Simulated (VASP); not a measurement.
# ZrSe2: what moves the LDA gap besides the functional, part 2 of 2

How far does the LDA gap of ZrSe2 depend on cutoff, mesh and cell? The starting structure is a cell with measured lattice constants from the literature and the atomic positions of a computed structure of the Materials Project. Cell and atoms stay as given unless a step says otherwise.

VASP 6.6.1.

Results so far: reference 0.333 eV; cell and atoms relaxed by LDA no gap to read; no band path 0.357 eV.

## 5. Bands with a cutoff of 500 eV (continued)

Level of this step: LDA; plane waves and PAW (Zr_sv, Se) (VASP).

From OUTCAR (step 5):

```text
  Total        0.0228555      0.0228555      1.0269522     -0.0000000      0.0000000      0.0000000
  in kB        0.4847681      0.4847681     21.7818309     -0.0000000      0.0000000      0.0000000
  external PRESSURE =       7.5837891 kB  Pullay stress =       0.0000000 kB

 POSITION                                       TOTAL-FORCE (eV/Angst)
 -----------------------------------------------------------------------------------
      0.00000      0.00000      0.00000        -0.000000      0.000000      0.000000
     -0.00000      2.17430      1.50132         0.000000      0.000000      0.566872
      1.88300      1.08715      4.64868         0.000000      0.000000     -0.566872
 -----------------------------------------------------------------------------------
    total drift:                               -0.000000      0.000000      0.000000

  FREE ENERGIE OF THE ION-ELECTRON SYSTEM (eV)
  ---------------------------------------------------
  free  energy   TOTEN  =       -21.5721235177 eV

  energy  without entropy=      -21.5721235177  energy(sigma->0) =      -21.57212352

[... 1 part as in an earlier step ...]

[... 2 further parts left out ...]
[key lines of the parts left out:]
E-fermi :   4.5201
```

With a cutoff of 500 eV the gap is 0.333 eV, +0.000 eV from the reference.

## 6. Bands with a 10×10×6 mesh

Against step 2 the input has a 10×10×6 mesh.

Contents of INCAR:

```
SYSTEM = ZrSe2
PREC = Accurate
ENCUT = 350
EDIFF = 1E-06
NELM = 100
ISMEAR = 0
SIGMA = 0.03
LREAL = .FALSE.
ALGO = Normal
GGA = CA
NBANDS = 25
LORBIT = 11
LWAVE = .FALSE.
LCHARG = .FALSE.
KPAR = 4
LASPH = .TRUE.
```

Contents of POSCAR:

```
ZrSe2
1.0
    3.7660001426      0.0000000000      0.0000000000
   -1.8830000713      3.2614517942      0.0000000000
    0.0000000000      0.0000000000      6.1500000000
Zr Se
1 2
Direct
    0.0000000000      0.0000000000      0.0000000000
    0.3333333333      0.6666666667      0.2441175900
    0.6666666667      0.3333333333      0.7558824100
```

Contents of KPOINTS:

```
Automatic mesh
0
Gamma
10 10 6
0 0 0
```

Contents of KPOINTS_OPT:

```
Line mode
10
Line-mode
Reciprocal
  0.00000000   0.00000000   0.00000000 GAMMA
  0.50000000   0.00000000   0.00000000 M

  0.50000000   0.00000000   0.00000000 M
  0.33333333   0.33333333   0.00000000 K

  0.33333333   0.33333333   0.00000000 K
  0.00000000   0.00000000   0.00000000 GAMMA

  0.00000000   0.00000000   0.00000000 GAMMA
  0.00000000   0.00000000   0.50000000 A

  0.00000000   0.00000000   0.50000000 A
  0.50000000   0.00000000   0.50000000 L

  0.50000000   0.00000000   0.50000000 L
  0.33333333   0.33333333   0.50000000 H

  0.33333333   0.33333333   0.50000000 H
  0.00000000   0.00000000   0.50000000 A

  0.50000000   0.00000000   0.50000000 L
  0.50000000   0.00000000   0.00000000 M

  0.33333333   0.33333333   0.00000000 K
  0.33333333   0.33333333   0.50000000 H
```

PAW data sets: Zr_sv and Se (LDA family, release 64).

Run with:

```sh
$ mpirun -np 4 vasp_std
```

What it wrote:

```text
[... set-up lines as in an earlier step ...]
 entering main loop
       N       E                     dE             d eps       ncg     rms          rms(c)
DAV:   1     0.120140353898E+03    0.12014E+03   -0.90427E+03  3624   0.647E+02
DAV:   2    -0.162294671281E+02   -0.13637E+03   -0.13164E+03  4490   0.191E+02
DAV:   3    -0.229892454190E+02   -0.67598E+01   -0.66961E+01  5453   0.373E+01
DAV:   4    -0.231575855672E+02   -0.16834E+00   -0.16817E+00  4711   0.493E+00
[...]
DAV:  11    -0.215883778730E+02    0.89058E-05   -0.18768E-05  4212   0.234E-02    0.243E-02
DAV:  12    -0.215883790170E+02   -0.11440E-05   -0.54309E-06  4313   0.116E-02    0.522E-03
DAV:  13    -0.215883790424E+02   -0.25442E-07   -0.16640E-07  2175   0.190E-03
   1 F= -.21588379E+02 E0= -.21588379E+02  d E =-.492928E-13
 Start KPOINTS_OPT (optional k-point list driver)
k-point batch [1-72\90]
       N       E                     dE             ncg
DAV:   1    -0.682184764190E+04   -0.38332E+05     3632
DAV:   2    -0.164989900284E+05   -0.96771E+04     4540
DAV:   3    -0.169796938511E+05   -0.48070E+03     5366
DAV:   4    -0.169893875384E+05   -0.96937E+01     4778
DAV:   5    -0.169895190675E+05   -0.13153E+00     4951
DAV:   6    -0.169895206786E+05   -0.16110E-02     4846
DAV:   7    -0.169895207111E+05   -0.32527E-04     4294
DAV:   8    -0.169895207123E+05   -0.11641E-05     3219
DAV:   9    -0.169895207123E+05   -0.86671E-07     2924
k-point batch [73-90\90]
       N       E                     dE             ncg
DAV:   1     0.209101091586E+05   -0.14532E+05      932
DAV:   2     0.186419717711E+05   -0.22681E+04     1104
DAV:   3     0.185349135062E+05   -0.10706E+03     1389
DAV:   4     0.185324672166E+05   -0.24463E+01     1095
DAV:   5     0.185324285445E+05   -0.38672E-01     1239
DAV:   6     0.185324282765E+05   -0.26802E-03     1151
DAV:   7     0.185324282709E+05   -0.55903E-05     1109
DAV:   8     0.185324282707E+05   -0.16381E-06      758
```

Wall time 31 s (4 MPI ranks of AMD EPYC 7R43, shared host); peak memory 0.77 GiB; 2 min of CPU time.

From OUTCAR (step 6):

```text
  Total       -0.1706331     -0.1706331      0.9883069      0.0000000      0.0000000      0.0000000
  in kB       -3.6191564     -3.6191564     20.9621577      0.0000000      0.0000000      0.0000000
  external PRESSURE =       4.5746150 kB  Pullay stress =       0.0000000 kB

 POSITION                                       TOTAL-FORCE (eV/Angst)
 -----------------------------------------------------------------------------------
      0.00000      0.00000      0.00000        -0.000000      0.000000      0.000000
     -0.00000      2.17430      1.50132         0.000000      0.000000      0.588194
      1.88300      1.08715      4.64868        -0.000000      0.000000     -0.588194
 -----------------------------------------------------------------------------------
    total drift:                               -0.000000      0.000000      0.000000

  FREE ENERGIE OF THE ION-ELECTRON SYSTEM (eV)
  ---------------------------------------------------
  free  energy   TOTEN  =       -21.5883790424 eV

  energy  without entropy=      -21.5883790424  energy(sigma->0) =      -21.58837904

[... 1 part as in an earlier step ...]

[... 2 further parts left out ...]
[key lines of the parts left out:]
E-fermi :   4.5236
```

With a 10×10×6 mesh the gap is 0.339 eV, +0.007 eV from the reference.

## 7. The runs compared

```
                          run  gap (eV)  change (eV)  core minutes
                    reference     0.333            -          1.47
cell and atoms relaxed by LDA      none            -           1.4
                 no band path     0.357        0.024         0.413
           a cutoff of 500 eV     0.333          0.0          2.07
               a 10×10×6 mesh     0.339        0.007          2.07
```

Core minutes are wall time times ranks of the run shown, on a shared host.

## 8. Outcome

| Quantity | Value |
| --- | --- |
| reference gap | 0.333 eV |
| gap with cell and atoms relaxed by LDA | none to read from the occupations |
| gap with no band path | 0.357 eV |
| gap with a cutoff of 500 eV | 0.333 eV |
| gap with a 10×10×6 mesh | 0.339 eV |

**Reading.** Among the runs that read a gap along the path, the one with a 10×10×6 mesh moves it most, by +0.007 eV. On finer settings it changes by +0.000 eV with a cutoff of 500 eV and +0.007 eV with a 10×10×6 mesh. With cell and atoms relaxed by LDA there is no gap to read, since by its occupations the run counts as a metal (its levels may still leave one). Read on the mesh alone, without a band path, the gap comes out +0.024 eV from the reference: such a gap is an upper bound, and here at least one band edge lies off the mesh points. The functional's own error isn't tested here. Further runs on this material are not shown.

[Lines on the potential files, build, host, timing and source positions are cut from VASP's logs without a mark.]

[Logs are printed without paths, hosts, clocks, repeated set-up lines and the standing remarks that a program may print on its own settings, such as how far it seeks lower states.]

[Hosts, paths, dates, database ids (printed as entryN), source tags and the programs' standing remarks are cut or masked in the printed files.]
